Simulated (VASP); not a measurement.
# ScCo (Pm-3m) in VASP: notebook, part 2 of 3

VASP 6.6.1. The steps go on from the part before.

## Step 3: Single point, r2SCAN

This run uses another cell than the first one, of 15.55 Å³/atom.

POSCAR reads:

```
ScCo
1.0
    3.1450000000      0.0000000000      0.0000000000
    0.0000000000      3.1450000000      0.0000000000
    0.0000000000      0.0000000000      3.1450000000
Sc Co
1 1
Direct
    0.5000000000      0.5000000000      0.5000000000
    0.0000000000      0.0000000000      0.0000000000
```

INCAR.step1 reads:

```
SYSTEM = ScCo
ALGO = Normal
EDIFF = 1E-5
ENCUT = 660
GGA = PE
GGA_COMPAT = .FALSE.
ISMEAR = -1
LASPH = .TRUE.
LCHARG = .FALSE.
LREAL = .FALSE.
LWAVE = .TRUE.
NBANDS = 17
NELM = 120
PREC = Accurate
SIGMA = 0.05
```

INCAR.step2 reads:

```
SYSTEM = ScCo
ALGO = Normal
EDIFF = 1E-6
ENCUT = 660
GGA_COMPAT = .FALSE.
ISIF = 2
ISMEAR = -1
ISTART = 1
LASPH = .TRUE.
LCHARG = .FALSE.
LMIXTAU = .TRUE.
LREAL = .FALSE.
LWAVE = .FALSE.
METAGGA = R2SCAN
NBANDS = 17
NELM = 120
PREC = Accurate
SIGMA = 0.05
```

KPOINTS reads:

```
k-points
0
G
  9 9 9
  0 0 0
```

Potentials or basis: VASP PAW PBE potentials, release 64 (Sc_sv, Co).

Launch:

```bash
cat potpaw_PBE.64/Sc_sv/POTCAR potpaw_PBE.64/Co/POTCAR > POTCAR
cp INCAR.step1 INCAR
mpirun -np 1 vasp_std > vasp.out
cp INCAR.step2 INCAR
mpirun -np 1 vasp_std > vasp.out
```

OUTCAR:

```text
SYSTEM = ScCo
   EDIFF = 1E-6
   ENCUT = 660
   ISIF = 2
   ISMEAR = -1
   ISTART = 1
   LASPH = .TRUE.
   LREAL = .FALSE.
   METAGGA = R2SCAN
   NELM = 120
   PREC = Accurate

 ion  position               nearest neighbor table
   1  0.500  0.500  0.500-   2 2.72   2 2.72   2 2.72   2 2.72   2 2.72   2 2.72   2 2.72   2 2.72

   2  0.000  0.000  0.000-   1 2.72   1 2.72   1 2.72   1 2.72   1 2.72   1 2.72   1 2.72   1 2.72

  LATTYP: Found a simple cubic cell.
 ALAT       =     3.1450000000

  Lattice vectors:

 A1 = (   3.1450000000,   0.0000000000,   0.0000000000)
 A2 = (   0.0000000000,   3.1450000000,   0.0000000000)
 A3 = (   0.0000000000,   0.0000000000,   3.1450000000)

Analysis of symmetry for initial positions (statically):
=====================================================================
 Subroutine PRICEL returns:
 Original cell was already a primitive cell.

 Routine SETGRP: Setting up the symmetry group for a
 simple cubic supercell.

 Subroutine GETGRP returns: Found 48 space group operations
 (whereof 48 operations were pure point group operations)
 out of a pool of 48 trial point group operations.

The static configuration has the point symmetry O_h .

Analysis of symmetry for dynamics (positions and initial velocities):
=====================================================================
 Subroutine PRICEL returns:
 Original cell was already a primitive cell.

 Routine SETGRP: Setting up the symmetry group for a
 simple cubic supercell.

 Subroutine GETGRP returns: Found 48 space group operations
 (whereof 48 operations were pure point group operations)
 out of a pool of 48 trial point group operations.

The dynamic configuration has the point symmetry O_h .

 Subroutine INISYM returns: Found 48 space group operations
 (whereof 48 operations are pure point group operations),
 and found     1 'primitive' translations

----------------------------------------------------------------------------------------

                                     Primitive cell

  volume of cell :      31.1073

  direct lattice vectors                    reciprocal lattice vectors
     3.145000000  0.000000000  0.000000000     0.317965024  0.000000000  0.000000000
     0.000000000  3.145000000  0.000000000     0.000000000  0.317965024  0.000000000
     0.000000000  0.000000000  3.145000000     0.000000000  0.000000000  0.317965024

  length of vectors
     3.145000000  3.145000000  3.145000000     0.317965024  0.317965024  0.317965024

  position of ions in fractional coordinates (direct lattice)
     0.500000000  0.500000000  0.500000000
     0.000000000  0.000000000  0.000000000

  ion indices of the primitive-cell ions
   primitive index   ion index
                 1           1
                 2           2

----------------------------------------------------------------------------------------

 KPOINTS: k-points

Automatic generation of k-mesh.
 Grid dimensions read from file:
 generate k-points for:    9    9    9

 Generating k-lattice:

  Cartesian coordinates                     Fractional coordinates (reciprocal lattice)
     0.035329447  0.000000000  0.000000000     0.111111111  0.000000000  0.000000000
     0.000000000  0.035329447  0.000000000     0.000000000  0.111111111  0.000000000
     0.000000000  0.000000000  0.035329447     0.000000000  0.000000000  0.111111111

  Length of vectors
     0.035329447  0.035329447  0.035329447

  Shift w.r.t. Gamma in fractional coordinates (k-lattice)
     0.000000000  0.000000000  0.000000000

 Subroutine IBZKPT returns following result:
 ===========================================

 Found     35 irreducible k-points:

 Following reciprocal coordinates:
            Coordinates               Weight
  0.000000  0.000000  0.000000      1.000000
  0.111111  0.000000  0.000000      6.000000
  0.222222  0.000000  0.000000      6.000000
  0.333333  0.000000  0.000000      6.000000
  0.444444  0.000000  0.000000      6.000000
  0.111111  0.111111  0.000000     12.000000
[... 16 lines left out ...]
  0.333333  0.333333  0.111111     24.000000
  0.444444  0.333333  0.111111     48.000000
 [... further k-points ...]
   k-points           NKPTS =     35   k-points in BZ     NKDIM =     35   number of bands    NBANDS=     17
   number of dos      NEDOS =    301   number of ions     NIONS =      2
   total plane-waves  NPLWV =  21952
   dimension x,y,z NGX =    28 NGY =   28 NGZ =   28
   dimension x,y,z NGXF=    56 NGYF=   56 NGZF=   56
   ions per type =               1   1
   NGX,Y,Z   is equivalent  to a cutoff of  14.80, 14.80, 14.80 a.u.
   NGXF,Y,Z  is equivalent  to a cutoff of  29.60, 29.60, 29.60 a.u.
 SYSTEM =  ScCo
   PREC   = accura    normal or accurate (medium, high low for compatibility)
   ISTART =      1    job   : 0-new  1-cont  2-samecut
   ICHARG =      0    charge: 1-file 2-atom 10-const
   ISPIN  =      1    spin polarized calculation?
   LNONCOLLINEAR =      F non collinear calculations
   LSORBIT =      F    spin-orbit coupling
   LASPH  =      T    aspherical Exc in radial PAW
   ENCUT  =  660.0 eV  48.51 Ry    6.96 a.u.   6.59  6.59  6.59*2*pi/ulx,y,z
   NELM   =    120;   NELMIN=  2; NELMDL=  0     # of ELM steps
   EDIFF  = 0.1E-05   stopping-criterion for ELM
   LREAL  =      F    real-space projection
[... 7 lines left out ...]
   TEBEG  =    0.0;   TEEND  =   0.0 temperature during run
   PSTRESS=    0.0 pullay stress
   NELECT =      20.0000    total number of electrons
   NUPDOWN=      -1.0000    fix difference up-down
   EMIN   =  10.00;   EMAX   =-10.00  energy-range for DOS
   EFERMI =   0.00;   METHOD = LEGACY
   ISMEAR =    -1;   SIGMA  =   0.05  broadening in eV -4-tet -1-fermi 0-gaus
   EFERMI_NEDOS =   21; number of points for ismear=-14 and -15
   IALGO  =     38    algorithm
   IMIX   =      4    mixing-type and parameters
     AMIX     =   0.40;   BMIX     =  1.00
     AMIX_MAG =   1.60;   BMIX_MAG =  1.00
  volume/ion in A,a.u.               =      15.55       104.96
  Fermi-wavevector in a.u.,A,eV,Ry     =   1.412963  2.670113 27.163555  1.996465
  Thomas-Fermi vector in A             =   2.534658
   LORBIT       =      0    0 simple, 1 ext, 2 COOP (PROOUT), +10 PAW based schemes
   METAGGA = R2SCAN    functional components
   LHFCALC =     F    Hartree Fock is set to
   AEXX    =    0.0000 exact exchange contribution
   IVDW    =     0    specifies the selected vdW correction
   LEPSILON=     F    determine dielectric tensor
   LRPA    =     F    only Hartree local field effects (RPA)
 non-spin polarized calculation
  energy-cutoff  :      660.00
  volume of cell :       31.11
 maximum number of plane-waves:      1217
 NGX is ok and might be reduce to    28
   NGX = 13   NGY = 13   NGZ = 13

 number of electron      20.0000004 magnetization

 Free energy of the ion-electron system (eV)
  ---------------------------------------------------
  ext. energy  EPLUGINS =         0.00000000
  ---------------------------------------------------
  free energy    TOTEN  =       -25.08536577 eV

  energy without entropy =      -25.07964556  energy(sigma->0) =      -25.08250566

 E-fermi :   6.5327     XC(G=0): -12.6005

 val. band max:        6.4458370807   @ k =   0.4444   0.4444   0.1111
 cond. band min:       6.5419847439   @ k =   0.4444   0.4444   0.4444
 fundamental gap:      0.0961476632
 Fermi energy:         6.5327192290

 k-point     1 :       0.0000    0.0000    0.0000
  band No.  band energies     occupation
      1     -44.5271      2.00000
      2     -22.0523      2.00000
      3     -22.0523      2.00000
      4     -22.0523      2.00000
      5      -0.4586      2.00000
      6       3.7714      2.00000
[... 9 lines left out ...]
     16      15.3416      0.00000
     17      15.3416      0.00000

 k-point     2 :       0.1111    0.0000    0.0000
  band No.  band energies     occupation
      1     -44.5230      2.00000
      2     -22.0937      2.00000
      3     -22.0491      2.00000
      4     -22.0491      2.00000
      5      -0.2245      2.00000
      6       3.8580      2.00000
[... 9 lines left out ...]
     16      14.4409      0.00000
     17      15.9583      0.00000
[... 421 lines left out ...]
 k-point    24 :       0.4444    0.3333    0.1111
  band No.  band energies     occupation
      1     -44.4650      2.00000
      2     -22.3396      2.00000
      3     -22.2593      2.00000
      4     -22.0384      2.00000
      5       3.2031      2.00000
      6       3.8624      2.00000
[... 9 lines left out ...]
     16      12.1816      0.00000
     17      15.9477      0.00000

 [... further k-points ...]

------------------------ aborting loop because EDIFF is reached ----------------------------------------

  FORCE on cell =-STRESS in cart. coord.  units (eV):
  Direction    XX          YY          ZZ          XY          YZ          ZX
  --------------------------------------------------------------------------------------
  -------------------------------------------------------------------------------------
  Total       -0.9018921     -0.9018921     -0.9018921     -0.0000000     -0.0000000     -0.0000000
  in kB      -46.4518715    -46.4518715    -46.4518715     -0.0000000     -0.0000000     -0.0000000
  external PRESSURE =     -46.4518715 kB  Pullay stress =       0.0000000 kB

 VOLUME and BASIS-vectors are now :
 -----------------------------------------------------------------------------
  energy-cutoff  :      660.00
  volume of cell :       31.11
      direct lattice vectors                 reciprocal lattice vectors
     3.145000000  0.000000000  0.000000000     0.317965024  0.000000000  0.000000000
     0.000000000  3.145000000  0.000000000     0.000000000  0.317965024  0.000000000
     0.000000000  0.000000000  3.145000000     0.000000000  0.000000000  0.317965024

 POSITION                                       TOTAL-FORCE (eV/Angst)
 -----------------------------------------------------------------------------------
      1.57250      1.57250      1.57250         0.000000      0.000000      0.000000
      0.00000      0.00000      0.00000         0.000000      0.000000      0.000000
 -----------------------------------------------------------------------------------
    total drift:                                0.000000      0.000000      0.000000

  FREE ENERGIE OF THE ION-ELECTRON SYSTEM (eV)
  ---------------------------------------------------
  free  energy   TOTEN  =       -25.0853657698 eV

  energy  without entropy=      -25.0796455599  energy(sigma->0) =      -25.08250566
```

It took 91 s on 1 thread of Intel Xeon Platinum 8375C at 2.90GHz (Ice Lake), shared host; peak memory 0.18 GiB.

Results:

```yaml
Free_energy: -25.0854 eV
Pressure: -4.6 GPa
Band_gap_on_the_k_mesh: zero (bands 10 and 11 overlap by 0.03 eV)
```

Levels at points of the mesh, in eV from the Fermi level:
```tsv
k point	band 7	band 8	band 9	band 10	band 11	band 12	band 13	band 14
(0.00, 0.00, 0.00)	-2.76	-1.11	-1.11	-1.11	1.98	1.98	4.47	4.47
```

Caveat: the cell stands under tension; the PAW data sets were made with another functional, which shifts forces and pressure a little; the run has no spin polarisation. Spin polarisation is off, so any magnetic state and its effect on volume and gap are missing.

(Part 2 of 3 ends here.)

The gap in the log of VASP goes by the Fermi energy; the results here count the filled bands.